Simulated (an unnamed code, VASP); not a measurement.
# K2PtBr4 (P4/mmm): VASP beside the unnamed code, part 2 of 2

Wanted: the spread between two codes on one cell, functional and k mesh. The cell is taken from a series of runs on this material, whose earlier steps may have relaxed, scaled, displaced or heated it; both programs get it as it stands.

VASP 6.6.1 and the unnamed code.

So far: Set-up; the unnamed code: single point, PBE0 form with 33.5 % exact exchange.

## 3. VASP: single point, PBE0 form with 33.5 % exact exchange

Level of this step: PBE0 form with an exact-exchange share of 0.335; plane waves and PAW (K_sv, Pt, Br) (VASP).

The same cell, functional and mesh now go to VASP, with its own data sets.

Lines of VASP's logs that name or quote its potential files are left out.

The run reads the wave functions of an earlier VASP run, which isn't shown here.

INCAR reads:

```
SYSTEM = K2PtBr4
PREC = Accurate
ENCUT = 400
EDIFF = 1E-06
NELM = 100
ISMEAR = 0
SIGMA = 0.01
LREAL = .FALSE.
ALGO = Normal
LHFCALC = .TRUE.
AEXX = 0.335
GGA = PE
LASPH = .TRUE.
NBANDS = 35
PRECFOCK = Fast
LORBIT = 11
LWAVE = .FALSE.
LCHARG = .FALSE.
ISIF = 2
```

POSCAR reads:

```
K2PtBr4
1.0
    7.4761748000      0.0000000000      0.0000000000
    0.0000000000      7.4761748000      0.0000000000
    0.0000000000      0.0000000000      4.4157851400
K Pt Br
2 1 4
Direct
    0.0000000000      0.5000000000      0.5000000000
    0.5000000000      0.0000000000      0.5000000000
    0.0000000000      0.0000000000      0.0000000000
    0.7697300000      0.7697300000      0.0000000000
    0.2302700000      0.2302700000      0.0000000000
    0.7697300000      0.2302700000      0.0000000000
    0.2302700000      0.7697300000      0.0000000000
```

KPOINTS reads:

```
Automatic mesh
0
Gamma
2 2 3
0 0 0
```

Potentials, in the order of the species: K_sv, Pt and Br (PBE family, release 64).

On the command line:

```bash
$ export OMP_NUM_THREADS=3
$ mpirun -np 1 vasp_std
```

Numbers of over 12 decimals in the logs are rounded to 6 here.

The log of the run:

```text
[banner, memory and clock lines left out]
running    1 mpi-ranks, on    1 nodes
 distrk:  each k-point on    1 cores,    1 groups
 distr:  one band on    1 cores,    1 groups
 Offloading initialized ...    1 GPUs detected
 POSCAR found type information on POSCAR K PtBr
 POSCAR found :  3 types and       7 ions
 LDA part: xc-table for (Slater+PW92), standard interpolation
 found WAVECAR, reading the header
 POSCAR, INCAR and KPOINTS ok, starting setup
 FFT: planning ... GRIDC
 FFT: planning ... GRID_SOFT
 FFT: planning ... GRID
 reading WAVECAR
 the WAVECAR file was read successfully
 initial charge from wavefunction
 entering main loop
       N       E                     dE             d eps       ncg     rms          rms(c)
DAV:   1    -0.320877482244E+02   -0.32088E+02   -0.16100E+00   426   0.778E+00    0.300E+00
DAV:   2    -0.321392910256E+02   -0.51543E-01   -0.13884E-01   520   0.157E+00    0.230E+00
DAV:   3    -0.321392398630E+02    0.51163E-04   -0.96470E-03   545   0.441E-01    0.142E+00
DAV:   4    -0.321373418813E+02    0.18980E-02   -0.17466E-03   503   0.232E-01    0.848E-01
DAV:   5    -0.321367955263E+02    0.54635E-03   -0.97902E-04   508   0.152E-01    0.496E-01
DAV:   6    -0.321366970022E+02    0.98524E-04   -0.25655E-04   527   0.694E-02    0.285E-01
DAV:   7    -0.321366657818E+02    0.31220E-04   -0.76422E-05   509   0.404E-02    0.163E-01
DAV:   8    -0.321366593537E+02    0.64281E-05   -0.27384E-05   506   0.239E-02    0.932E-02
DAV:   9    -0.321366593265E+02    0.27247E-07   -0.71088E-06   474   0.128E-02
   1 F= -.32136659E+02 E0= -.32136659E+02  d E =-.150229-112
```

Parts of OUTCAR (step 3):

```text
ion  position               nearest neighbor table
   1  0.000  0.500  0.500-
   2  0.500  0.000  0.500-
   3  0.000  0.000  0.000-   4 2.43   5 2.43   6 2.43   7 2.43
   4  0.770  0.770  0.000-   3 2.43
   5  0.230  0.230  0.000-   3 2.43
   6  0.770  0.230  0.000-   3 2.43
   7  0.230  0.770  0.000-   3 2.43

  LATTYP: Found a simple tetragonal cell.
 ALAT       =     7.4761748000
 C/A-ratio  =     0.5906476585

 Subroutine GETGRP returns: Found 16 space group operations
 (whereof 16 operations were pure point group operations)

The static configuration has the point symmetry D_4h.

 Found      6 irreducible k-points:

   k-points           NKPTS =      6   k-points in BZ     NKDIM =     12   number of bands    NBANDS=     35

   dimension x,y,z NGX =    50 NGY =   50 NGZ =   30
   dimension x,y,z NGXF=   100 NGYF=  100 NGZF=   60

   ENCUT  =  400.0 eV  29.40 Ry    5.42 a.u.  12.19 12.19  7.20*2*pi/ulx,y,z

   NELECT =      56.0000    total number of electrons

 k-points in reciprocal lattice and weights: Automatic mesh
   0.00000000  0.00000000  0.00000000       0.083
   0.50000000  0.00000000  0.00000000       0.167
   0.50000000  0.50000000  0.00000000       0.083
   0.00000000  0.00000000  0.33333333       0.167
   0.50000000  0.00000000  0.33333333       0.333
   0.50000000  0.50000000  0.33333333       0.167

  exchange ACFDT corr.  =         0.00000000  see jH, gK, PRB 81, 115126

 average (electrostatic) potential at core
       1 -29.5482       2 -29.5483       3 -65.3525       4 -59.6576       5 -59.6576
       6 -59.6576       7 -59.6576

 E-fermi :  -1.7332

 k-point     1 :       0.0000    0.0000    0.0000
  band No.  band energies     occupation
    ...
     24      -2.9338      2.00000
     25      -2.9309      2.00000
     26      -2.5087      2.00000
     27      -1.9731      2.00000
     28      -1.9730      2.00000
     29       3.6698      0.00000
     30       4.1325      0.00000
     31       5.5145      0.00000
     32       6.8720      0.00000
     33       6.9400      0.00000
    ...

 k-point     2 :       0.5000    0.0000    0.0000
  band No.  band energies     occupation
    ...
     24      -2.8929      2.00000
     25      -2.8562      2.00000
     26      -2.6063      2.00000
     27      -2.0120      2.00000
     28      -1.8922      2.00000
     29       3.2456      0.00000
     30       5.4077      0.00000
     31       5.4859      0.00000
     32       6.6451      0.00000
     33       7.1680      0.00000
    ...

 k-point     3 :       0.5000    0.5000    0.0000
  band No.  band energies     occupation
    ...
     24      -3.1987      2.00000
     25      -2.9570      2.00000
     26      -2.2102      2.00000
     27      -1.9261      2.00000
     28      -1.9261      2.00000
     29       2.5317      0.00000
     30       6.1745      0.00000
     31       6.1745      0.00000
     32       6.4625      0.00000
     33       6.6852      0.00000
    ...

  Total       -0.0433242     -0.0433242     -0.2288480      0.0000000      0.0000000      0.0000000
  in kB       -0.2812383     -0.2812383     -1.4855626      0.0000000      0.0000000      0.0000000
  external PRESSURE =      -0.6826797 kB  Pullay stress =       0.0000000 kB

  energy-cutoff  :      400.00
  volume of cell :      246.81
      direct lattice vectors                 reciprocal lattice vectors
     7.476174800  0.000000000  0.000000000     0.133758242  0.000000000  0.000000000
     0.000000000  7.476174800  0.000000000     0.000000000  0.133758242  0.000000000
     0.000000000  0.000000000  4.415785140     0.000000000  0.000000000  0.226460294

 POSITION                                       TOTAL-FORCE (eV/Angst)
 -----------------------------------------------------------------------------------
      0.00000      3.73809      2.20789         0.000000      0.000000      0.000000
      3.73809      0.00000      2.20789         0.000000      0.000000      0.000000
      0.00000      0.00000      0.00000         0.000000      0.000000      0.000000
      5.75464      5.75464      0.00000        -0.036019     -0.036019     -0.000000
      1.72154      1.72154      0.00000         0.036019      0.036019      0.000000
      5.75464      1.72154      0.00000        -0.036019      0.036019      0.000000
      1.72154      5.75464      0.00000         0.036019     -0.036019      0.000000
 -----------------------------------------------------------------------------------
    total drift:                               -0.000001      0.000001     -0.000000

  FREE ENERGIE OF THE ION-ELECTRON SYSTEM (eV)
  ---------------------------------------------------
  free  energy   TOTEN  =       -32.1366593265 eV

  energy  without entropy=      -32.1366593265  energy(sigma->0) =      -32.13665933

 total charge
# of ion       s       p       d       tot
------------------------------------------
    1        1.955   5.633   0.014   7.601
    2        1.955   5.633   0.014   7.601
    3        0.637   0.483   8.215   9.336
    4        1.596   3.301   0.024   4.921
    5        1.596   3.301   0.024   4.921
    6        1.596   3.301   0.024   4.921
    7        1.596   3.301   0.024   4.921
--------------------------------------------------
tot         10.931  24.953   8.340  44.224

[... 3 further parts left out ...]
```

The run ends at a pressure of -0.07 GPa, with forces up to 0.051 eV/Å.

## 4. Side by side

Known differences besides the potentials themselves: exact exchange at q = 0 is treated differently, which shows on coarse meshes; VASP keeps PBE cores, the unnamed code makes them for the functional; fixed occupations in the unnamed code, narrow Gaussian smearing in VASP; the data sets hold 64 valence electrons in the unnamed code (on its default PAW (the set named soft_2) files) and 56 in VASP; the cutoff is 420 eV in the unnamed code and 400 eV in VASP; VASP takes a coarser grid for exact exchange (PRECFOCK = Fast). Total energies have different zeros and are not compared.

The two programs side by side:

```
              quantity  unnamed  VASP  difference
gap on the k mesh (eV)   4.435  4.424      +0.011
```

Forces (eV/Å; atoms numbered as in POSCAR):

```
atom        unnamed x, y, z           VASP x, y, z
  K1    0.000, 0.000, 0.000    0.000, 0.000, 0.000
  K2    0.000, 0.000, 0.000    0.000, 0.000, 0.000
 Pt3    0.000, 0.000, 0.000    0.000, 0.000, 0.000
 Br4  -0.034, -0.034, 0.000  -0.036, -0.036, 0.000
 Br5    0.034, 0.034, 0.000    0.036, 0.036, 0.000
 Br6   -0.034, 0.034, 0.000   -0.036, 0.036, 0.000
 Br7   0.034, -0.034, 0.000   0.036, -0.036, 0.000
```

The forces differ by 1.2 meV/Å r.m.s., which is 5.6 % of the r.m.s. force of 0.022 eV/Å (both taken over all components). A gap on the mesh is an upper bound, since the band edges may lie between its points; neither run holds spin-orbit coupling, which can move the band edges of a compound of Pt.

## 5. Results

| Item | Value |
| --- | --- |
| difference in gap on the k mesh (single point, PBE0 form with 33.5 % exact exchange) | 0.011 eV |

In words: The difference in gap on the k mesh is 0.011 eV (single point, PBE0 form with 33.5 % exact exchange), within the 0.08 eV picked in this series as the mark of a large difference. The data sets hold unlike numbers of valence electrons (64 in the unnamed code and 56 in VASP), so part of the differences may come from the potentials. Such differences can come from data sets, numerical settings and the points named under the comparisons, not from the functional's error against experiment.

[Lines on the potential files, build, host, timing and source positions are cut from VASP's logs without a mark.]

[Logs are printed without paths, hosts, clocks, repeated set-up lines and the standing remarks that a program may print on its own settings, such as how far it seeks lower states.]

[Hosts, paths, dates, database ids (printed as entryN), source tags and the programs' standing remarks are cut or masked in the printed files.]

[VASP runs that did not converge can be left out without a line of their own.]
